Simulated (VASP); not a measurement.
# Si in VASP: a series of runs

Si is run at these levels: r2SCAN+rVV10, PBE; tasks: single point.

Program: VASP 6.6.1. These are calculated values, not measurements. Logs are shortened: lines on timing, memory, paths and dates and some standing lists are left out, and cuts for length are marked.

## (1) The cell of the first run

Symmetry: Fd-3m, No. 227, cubic system. The conventional cell has a = 5.480 Å, b = 5.480 Å, c = 5.480 Å, α = 90.00°, β = 90.00°, γ = 90.00°. Within 3.1 Å of Si (site symmetry -43m) lie 4 Si at 2.37 Å.

## (2) Single point, r2SCAN+rVV10

POSCAR reads:

```
Si
1.0
    0.0000000000      2.7398772164      2.7398772164
    2.7398772164      0.0000000000      2.7398772164
    2.7398772164      2.7398772164      0.0000000000
Si
2
Direct
    0.5000000000      0.5000000000      0.5000000000
    0.7500000000      0.7500000000      0.7500000000
```

INCAR.step1 reads:

```
PREC = Accurate ; ENCUT = 520
ISMEAR = -1 ; SIGMA = 0.05
LREAL = False ; LASPH = True
NELM = 60 ; NBANDS = 11
GGA = PE ; ALGO = Normal
EDIFF = 1E-4 ; LWAVE = True
LCHARG = False
```

INCAR.step2 reads:

```
PREC = Accurate ; ENCUT = 520
EDIFF = 1E-7 ; ISMEAR = -1
SIGMA = 0.05 ; LREAL = False
LASPH = True ; NELM = 60
ALGO = Normal ; ISIF = 2
LWAVE = False ; LCHARG = False
METAGGA = R2SCAN ; LMIXTAU = True
LUSE_VDW = True ; IVDW_NL = 2
BPARAM = 11.95 ; CPARAM = 0.0093
NBANDS = 11 ; ISTART = 1
```

KPOINTS reads:

```
Automatic mesh
0
Gamma
  8 8 8
```

Potentials or basis: VASP PAW PBE potentials, release 64 (Si).

Launch:

```bash
cat potpaw_PBE.64/Si/POTCAR > POTCAR
cp INCAR.step1 INCAR
mpirun -np 1 vasp_std > vasp.out
cp INCAR.step2 INCAR
mpirun -np 1 vasp_std > vasp.out
```

OUTCAR:

```text
PREC = Accurate
   ENCUT = 520
   EDIFF = 1E-7
   ISMEAR = -1
   LREAL = False
   LASPH = True
   NELM = 60
   ISIF = 2
   METAGGA = R2SCAN
   IVDW_NL = 2
   BPARAM = 11.95
   ISTART = 1

 ion  position               nearest neighbor table
   1  0.500  0.500  0.500-   2 2.37   2 2.37   2 2.37   2 2.37
   2  0.750  0.750  0.750-   1 2.37   1 2.37   1 2.37   1 2.37

  LATTYP: Found a face centered cubic cell.
 ALAT       =     5.4797544328

  Lattice vectors:

 A1 = (   0.0000000000,   2.7398772164,   2.7398772164)
 A2 = (   2.7398772164,   0.0000000000,   2.7398772164)
 A3 = (   2.7398772164,   2.7398772164,   0.0000000000)

Analysis of symmetry for initial positions (statically):
=====================================================================
 Subroutine PRICEL returns:
 Original cell was already a primitive cell.

 Routine SETGRP: Setting up the symmetry group for a
 face centered cubic supercell.

 Subroutine GETGRP returns: Found 48 space group operations
 (whereof 24 operations were pure point group operations)
 out of a pool of 48 trial point group operations.

The static configuration has the point symmetry T_d .
 The point group associated with its full space group is O_h .

Analysis of symmetry for dynamics (positions and initial velocities):
=====================================================================
 Subroutine PRICEL returns:
 Original cell was already a primitive cell.

 Routine SETGRP: Setting up the symmetry group for a
 face centered cubic supercell.

 Subroutine GETGRP returns: Found 48 space group operations
 (whereof 24 operations were pure point group operations)
 out of a pool of 48 trial point group operations.

The dynamic configuration has the point symmetry T_d .
 The point group associated with its full space group is O_h .

 Subroutine INISYM returns: Found 48 space group operations
 (whereof 24 operations are pure point group operations),
 and found     1 'primitive' translations

----------------------------------------------------------------------------------------

                                     Primitive cell

  volume of cell :      41.1361

  direct lattice vectors                    reciprocal lattice vectors
     0.000000000  2.739877216  2.739877216    -0.182489929  0.182489929  0.182489929
     2.739877216  0.000000000  2.739877216     0.182489929 -0.182489929  0.182489929
[... 85 lines left out ...]
   EDIFF  = 0.1E-06   stopping-criterion for ELM
   LREAL  =      F    real-space projection
   EDIFFG = 0.1E-05   stopping-criterion for IOM
   NSW    =      0    number of steps for IOM
   IBRION =     -1    ionic relax: 0-MD 1-quasi-New 2-CG
   NFREE  =      0    steps in history (QN), initial steepest desc. (CG)
   ISIF   =      2    stress and relaxation
   ISYM   =      2    0-nonsym 1-usesym 2-fastsym
   POTIM  = 0.5000    time-step for ionic-motion
   TEBEG  =    0.0;   TEEND  =   0.0 temperature during run
   PSTRESS=    0.0 pullay stress
   NELECT =       8.0000    total number of electrons
   NUPDOWN=      -1.0000    fix difference up-down
   EMIN   =  10.00;   EMAX   =-10.00  energy-range for DOS
   EFERMI =   0.00;   METHOD = LEGACY
   ISMEAR =    -1;   SIGMA  =   0.05  broadening in eV -4-tet -1-fermi 0-gaus
   EFERMI_NEDOS =   21; number of points for ismear=-14 and -15
   IALGO  =     38    algorithm
   IMIX   =      4    mixing-type and parameters
     AMIX     =   0.40;   BMIX     =  1.00
     AMIX_MAG =   1.60;   BMIX_MAG =  1.00
  volume/ion in A,a.u.               =      20.57       138.80
  Fermi-wavevector in a.u.,A,eV,Ry     =   0.948485  1.792376 12.240121  0.899623
  Thomas-Fermi vector in A             =   2.076678
   LORBIT       =      0    0 simple, 1 ext, 2 COOP (PROOUT), +10 PAW based schemes
   METAGGA = R2SCAN    functional components
   LHFCALC =     F    Hartree Fock is set to
   AEXX    =    0.0000 exact exchange contribution
   IVDW_NL    =     2    kernel type
   BPARAM     =11.9500
   IVDW    =     0    specifies the selected vdW correction
   LEPSILON=     F    determine dielectric tensor
   LRPA    =     F    only Hartree local field effects (RPA)
 non-spin polarized calculation
  energy-cutoff  :      520.00
  volume of cell :       41.14
 maximum number of plane-waves:      1124
 NGX is ok and might be reduce to    30
   NGX = 15   NGY = 15   NGZ = 15

 number of electron       8.0000001 magnetization

 Free energy of the ion-electron system (eV)
  ---------------------------------------------------
  ext. energy  EPLUGINS =         0.00000000
  ---------------------------------------------------
  free energy    TOTEN  =       -17.39272383 eV

  energy without entropy =      -17.39271925  energy(sigma->0) =      -17.39272154

 E-fermi :   5.8567     XC(G=0):  -9.7872

 val. band max:        5.4663418813   @ k =   0.0000   0.0000   0.0000
 cond. band min:       6.2861402806   @ k =   0.3750   0.3750   0.0000
 fundamental gap:      0.8197983994
 Fermi energy:         5.8566751062

 k-point     1 :       0.0000    0.0000    0.0000
  band No.  band energies     occupation
      1      -6.8808      2.00000
      2       5.4663      1.99919
      3       5.4663      1.99919
      4       5.4663      1.99919
      5       8.2029      0.00000
      6       8.2029      0.00000
      7       8.2029      0.00000
      8       9.1183      0.00000
      9      13.5731      0.00000
     10      13.5731      0.00000
     11      13.9522      0.00000
[... 309 lines left out ...]
 k-point    24 :      -0.3750    0.2500    0.1250
  band No.  band energies     occupation
      1      -3.9336      2.00000
      2      -1.5171      2.00000
      3       1.9430      2.00000
      4       3.2493      2.00000
      5       8.7805      0.00000
      6       8.8603      0.00000
      7      11.7093      0.00000
      8      12.9776      0.00000
      9      13.2685      0.00000
     10      16.5914      0.00000
     11      17.7275      0.00000

 [... further k-points ...]
[... 5 lines left out ...]
  --------------------------------------------------------------------------------------
  -------------------------------------------------------------------------------------
  Total       -0.6393904     -0.6393904     -0.6393904      0.0000000     -0.0000000      0.0000000
  in kB      -24.9031000    -24.9031000    -24.9031000      0.0000000     -0.0000000      0.0000000
  external PRESSURE =     -24.9031000 kB  Pullay stress =       0.0000000 kB

 VOLUME and BASIS-vectors are now :
 -----------------------------------------------------------------------------
  energy-cutoff  :      520.00
  volume of cell :       41.14
      direct lattice vectors                 reciprocal lattice vectors
     0.000000000  2.739877216  2.739877216    -0.182489929  0.182489929  0.182489929
     2.739877216  0.000000000  2.739877216     0.182489929 -0.182489929  0.182489929
     2.739877216  2.739877216  0.000000000     0.182489929  0.182489929 -0.182489929

 POSITION                                       TOTAL-FORCE (eV/Angst)
 -----------------------------------------------------------------------------------
      2.73988      2.73988      2.73988         0.000000      0.000000      0.000000
      4.10982      4.10982      4.10982        -0.000000     -0.000000     -0.000000
 -----------------------------------------------------------------------------------
    total drift:                                0.000000     -0.000000     -0.000000

  FREE ENERGIE OF THE ION-ELECTRON SYSTEM (eV)
  ---------------------------------------------------
  free  energy   TOTEN  =       -17.3927238254 eV

  energy  without entropy=      -17.3927192457  energy(sigma->0) =      -17.39272154
```

OUTCAR.step1:

```text
PREC = Accurate
   ENCUT = 520
   ISMEAR = -1
   LREAL = False
   LASPH = True
[... 559 lines left out ...]
      2.73988      2.73988      2.73988         0.000000     -0.000000      0.000000
      4.10982      4.10982      4.10982        -0.000000      0.000000     -0.000000
 -----------------------------------------------------------------------------------
    total drift:                                0.000000     -0.000000     -0.000000

  FREE ENERGIE OF THE ION-ELECTRON SYSTEM (eV)
  ---------------------------------------------------
  free  energy   TOTEN  =       -10.8456825615 eV

  energy  without entropy=      -10.8456632203  energy(sigma->0) =      -10.84567289
```

OSZICAR.step1:

```text
N       E                     dE             d eps       ncg     rms          rms(c)
DAV:   1     0.769385348888E+01    0.76939E+01   -0.31687E+03   638   0.577E+02
DAV:   2    -0.104417875370E+02   -0.18136E+02   -0.16755E+02   806   0.833E+01
DAV:   3    -0.110069631070E+02   -0.56518E+00   -0.56328E+00   825   0.131E+01
DAV:   4    -0.110111154051E+02   -0.41523E-02   -0.41516E-02   769   0.140E+00
DAV:   5    -0.110111581375E+02   -0.42732E-04   -0.42732E-04   805   0.132E-01    0.472E+00
DAV:   6    -0.108972262416E+02    0.11393E+00   -0.63539E-02   712   0.104E+00    0.287E+00
DAV:   7    -0.108441486492E+02    0.53078E-01   -0.12528E-01   731   0.157E+00    0.163E-01
DAV:   8    -0.108454426690E+02   -0.12940E-02   -0.56723E-03   716   0.404E-01    0.789E-02
DAV:   9    -0.108456583749E+02   -0.21571E-03   -0.21024E-04   805   0.875E-02    0.577E-02
DAV:  10    -0.108456825615E+02   -0.24187E-04   -0.20289E-05   461   0.264E-02
   1 F= -.10845683E+02 E0= -.10845673E+02  d E =-.193412E-04
```

Run time: 3.2 min. Hardware: 1 thread of AMD EPYC 7R13, shared host; peak memory 0.25 GiB.

What came out:

- Free energy: -17.3927 eV
- Pressure: -2.5 GPa
- Band gap on the k mesh: 0.82 eV, indirect (least direct gap 2.74 eV)

Levels at points of the mesh, in eV from the valence-band top:
| k point | band 1 | band 2 | band 3 | band 4 | band 5 | band 6 | band 7 | band 8 | band 9 |
| --- | --- | --- | --- | --- | --- | --- | --- | --- | --- |
| (0.00, 0.00, 0.00) | -12.35 | 0.00 | 0.00 | 0.00 | 2.74 | 2.74 | 2.74 | 3.65 | 8.11 |
| (0.50, 0.00, 0.00) | -9.96 | -7.15 | -1.25 | -1.25 | 1.76 | 3.58 | 3.58 | 8.22 | 11.08 |
| (0.50, 0.50, 0.00) | -8.07 | -8.07 | -2.95 | -2.95 | 0.93 | 0.93 | 10.63 | 10.63 | 11.52 |

Caveat: the PAW data sets were made with another functional, which shifts forces and pressure a little.

## (3) Single point, r2SCAN+rVV10

This run uses another cell than the first one, of 20.97 Å³/atom, 1.020 times its volume.

POSCAR reads:

```
Si
1.0
    0.0000000000      2.7576691254      2.7576691254
    2.7576691254      0.0000000000      2.7576691254
    2.7576691254      2.7576691254      0.0000000000
Si
2
Direct
    0.5000000000      0.5000000000      0.5000000000
    0.7500000000      0.7500000000      0.7500000000
```

INCAR.step1 reads:

```
SYSTEM = Si
ALGO = Normal ; EDIFF = 1E-4
ENCUT = 520 ; GGA = PE
ISMEAR = -1 ; LASPH = .TRUE.
LCHARG = .FALSE. ; LREAL = .FALSE.
LWAVE = .TRUE. ; NBANDS = 11
NELM = 100 ; PREC = Accurate
SIGMA = 0.05
```

INCAR.step2 reads:

```
SYSTEM = Si
ALGO = Normal ; BPARAM = 11.95
CPARAM = 0.0093 ; EDIFF = 1E-6
ENCUT = 520 ; ISIF = 2
ISMEAR = -1 ; ISTART = 1
IVDW_NL = 2 ; LASPH = .TRUE.
LCHARG = .TRUE. ; LELF = .TRUE.
LMIXTAU = .TRUE. ; LREAL = .FALSE.
LUSE_VDW = .TRUE. ; LVHAR = .TRUE.
LWAVE = .FALSE. ; METAGGA = R2SCAN
NBANDS = 11 ; NELM = 100
PREC = Accurate ; SIGMA = 0.05
```

KPOINTS reads:

```
k-points
0
G
  8 8 8
  0 0 0
```

Potentials or basis: VASP PAW PBE potentials, release 64 (Si).

Launch:

```bash
cat potpaw_PBE.64/Si/POTCAR > POTCAR
cp INCAR.step1 INCAR
mpirun -np 1 vasp_std > vasp.out
cp INCAR.step2 INCAR
mpirun -np 1 vasp_std > vasp.out
```

OUTCAR:

```text
SYSTEM = Si
   BPARAM = 11.95
   EDIFF = 1E-6
   ENCUT = 520
   ISIF = 2
   ISMEAR = -1
   ISTART = 1
   IVDW_NL = 2
   LASPH = .TRUE.
   LREAL = .FALSE.
   METAGGA = R2SCAN
   NELM = 100
   PREC = Accurate

 ion  position               nearest neighbor table
   1  0.500  0.500  0.500-   2 2.39   2 2.39   2 2.39   2 2.39
   2  0.750  0.750  0.750-   1 2.39   1 2.39   1 2.39   1 2.39

  LATTYP: Found a face centered cubic cell.
 ALAT       =     5.5153382508

  Lattice vectors:

 A1 = (   0.0000000000,   2.7576691254,   2.7576691254)
[... 517 lines left out ...]
      6       8.6785      0.00000
      7      11.4528      0.00000
      8      12.7343      0.00000
      9      12.9868      0.00000
     10      16.3243      0.00000
     11      17.3915      0.00000

 [... further k-points ...]
[... 5 lines left out ...]
  --------------------------------------------------------------------------------------
  -------------------------------------------------------------------------------------
  Total       -1.0808655     -1.0808655     -1.0808655      0.0000000      0.0000000      0.0000000
  in kB      -41.2881833    -41.2881833    -41.2881833      0.0000000      0.0000000      0.0000000
  external PRESSURE =     -41.2881833 kB  Pullay stress =       0.0000000 kB

 VOLUME and BASIS-vectors are now :
 -----------------------------------------------------------------------------
  energy-cutoff  :      520.00
  volume of cell :       41.94
      direct lattice vectors                 reciprocal lattice vectors
     0.000000000  2.757669125  2.757669125    -0.181312542  0.181312542  0.181312542
     2.757669125  0.000000000  2.757669125     0.181312542 -0.181312542  0.181312542
     2.757669125  2.757669125  0.000000000     0.181312542  0.181312542 -0.181312542

 POSITION                                       TOTAL-FORCE (eV/Angst)
 -----------------------------------------------------------------------------------
      2.75767      2.75767      2.75767         0.000000      0.000000      0.000000
      4.13650      4.13650      4.13650        -0.000000     -0.000000     -0.000000
 -----------------------------------------------------------------------------------
    total drift:                                0.000000     -0.000000     -0.000000

  FREE ENERGIE OF THE ION-ELECTRON SYSTEM (eV)
  ---------------------------------------------------
  free  energy   TOTEN  =       -17.3759958794 eV

  energy  without entropy=      -17.3759923083  energy(sigma->0) =      -17.37599409
```

OUTCAR.step1:

```text
SYSTEM = Si
   EDIFF = 1E-4
   ENCUT = 520
   GGA = PE
   ISMEAR = -1
   LASPH = .TRUE.
   LREAL = .FALSE.
[... 558 lines left out ...]
      2.75767      2.75767      2.75767         0.000000     -0.000000     -0.000000
      4.13650      4.13650      4.13650        -0.000000      0.000000      0.000000
 -----------------------------------------------------------------------------------
    total drift:                                0.000000     -0.000000     -0.000000

  FREE ENERGIE OF THE ION-ELECTRON SYSTEM (eV)
  ---------------------------------------------------
  free  energy   TOTEN  =       -10.8389052071 eV

  energy  without entropy=      -10.8388904010  energy(sigma->0) =      -10.83889780
```

OSZICAR.step1:

```text
N       E                     dE             d eps       ncg     rms          rms(c)
DAV:   1     0.839314341429E+01    0.83931E+01   -0.32106E+03   638   0.580E+02
DAV:   2    -0.103948069321E+02   -0.18788E+02   -0.17860E+02   833   0.881E+01
DAV:   3    -0.109894418250E+02   -0.59463E+00   -0.59264E+00   829   0.133E+01
DAV:   4    -0.109938296136E+02   -0.43878E-02   -0.43873E-02   756   0.144E+00
DAV:   5    -0.109938760807E+02   -0.46467E-04   -0.46466E-04   819   0.140E-01    0.460E+00
DAV:   6    -0.108876302440E+02    0.10625E+00   -0.58159E-02   721   0.992E-01    0.279E+00
DAV:   7    -0.108373459280E+02    0.50284E-01   -0.11679E-01   719   0.152E+00    0.151E-01
DAV:   8    -0.108386592550E+02   -0.13133E-02   -0.54339E-03   728   0.392E-01    0.775E-02
DAV:   9    -0.108388819588E+02   -0.22270E-03   -0.22048E-04   814   0.886E-02    0.560E-02
DAV:  10    -0.108389052071E+02   -0.23248E-04   -0.19467E-05   458   0.260E-02
   1 F= -.10838905E+02 E0= -.10838898E+02  d E =-.148061E-04
```

Wall time 2.7 min (1 thread of AMD EPYC 7R13, shared host); peak memory 0.24 GiB.

Results:

| Item | Value |
| --- | --- |
| Free energy | -17.3760 eV |
| Pressure | -4.1 GPa |
| Band gap on the k mesh | 0.85 eV, indirect (least direct gap 2.73 eV) |

Caveat: the PAW data sets were made with another functional, which shifts forces and pressure a little. r2SCAN opens gaps a little over a GGA but as a rule still falls short of measured ones.

## (4) Single point, PBE

This run uses another cell than the first one, of 19.76 Å³/atom, 0.961 times its volume.

INCAR reads:

```
SYSTEM = Si
PREC = Accurate
ENCUT = 520
EDIFF = 1E-7
ISMEAR = -1
SIGMA = 0.05
LREAL = .FALSE.
LASPH = .TRUE.
NELM = 80
ALGO = Normal
ISIF = 2
LWAVE = .FALSE.
LCHARG = .FALSE.
GGA = PE
NBANDS = 11
```

KPOINTS reads:

```
regular mesh
0
G
  8 8 8
  0 0 0
```

POSCAR reads:

```
Si
1.0
    0.0000000000      2.7218511865      2.7218511865
    2.6674141628      0.0000000000      2.7218511865
    2.6674141628      2.7218511865      0.0000000000
Si
2
Direct
    0.5000000000      0.5000000000      0.5000000000
    0.7500000000      0.7500000000      0.7500000000
```

Launch:

```bash
cat potpaw_PBE.64/Si/POTCAR > POTCAR
mpirun -np 1 vasp_std > vasp.out
```

It took 20 s on 1 thread of Intel Xeon Platinum 8375C at 2.90GHz (Ice Lake), shared host; peak memory 0.16 GiB.

Results (log left out):

```yaml
Free_energy: -10.8294 eV
Pressure: 3.2 GPa
Band_gap_on_the_k_mesh: 0.38 eV, indirect (least direct gap 2.43 eV)
```

Stress tensor (GPa, compression positive):
```
4.49 0.00 0.00
0.00 2.61 0.00
0.00 0.00 2.61
```

Levels at points of the mesh, in eV from the valence-band top:
```tsv
k point	band 1	band 2	band 3	band 4	band 5	band 6	band 7	band 8
(0.00, 0.00, 0.00)	-12.14	-0.14	-0.14	0.00	2.43	2.50	2.50	3.43
(0.50, 0.00, 0.00)	-9.78	-7.12	-1.40	-1.21	1.48	3.16	3.34	7.66
(0.50, 0.50, 0.00)	-7.99	-7.99	-2.92	-2.92	0.65	0.65	10.07	10.07
(0.00, 0.50, 0.50)	-7.87	-7.87	-3.08	-3.08	0.48	0.48	10.11	10.11
```

A k mesh can miss the band edges.

## (5) Overview

```tsv
level	cell	gap on the mesh (eV)	pressure (GPa)
r2SCAN+rVV10	a = 3.875 Å, angles 60.0°, 2 atoms	0.82	-2.5
r2SCAN+rVV10	a = 3.900 Å, angles 60.0°, 2 atoms	0.85	-4.1
PBE	a = 3.849, b = 3.811, c = 3.811 Å, angles 60.7, 59.7, 59.7°, 2 atoms	0.38	3.2
```

Alike in all rows: task single point; potentials or basis VASP PAW PBE potentials, release 64 (Si); no spin polarisation; k mesh 8 × 8 × 8; cutoff (eV) 520; smearing fermi-dirac 0.05 eV.

Caveats: the PAW data sets were made with another functional, which shifts forces and pressure a little (some runs).

Total energies depend on the potentials used, so only differences within one code and one set of settings carry meaning.
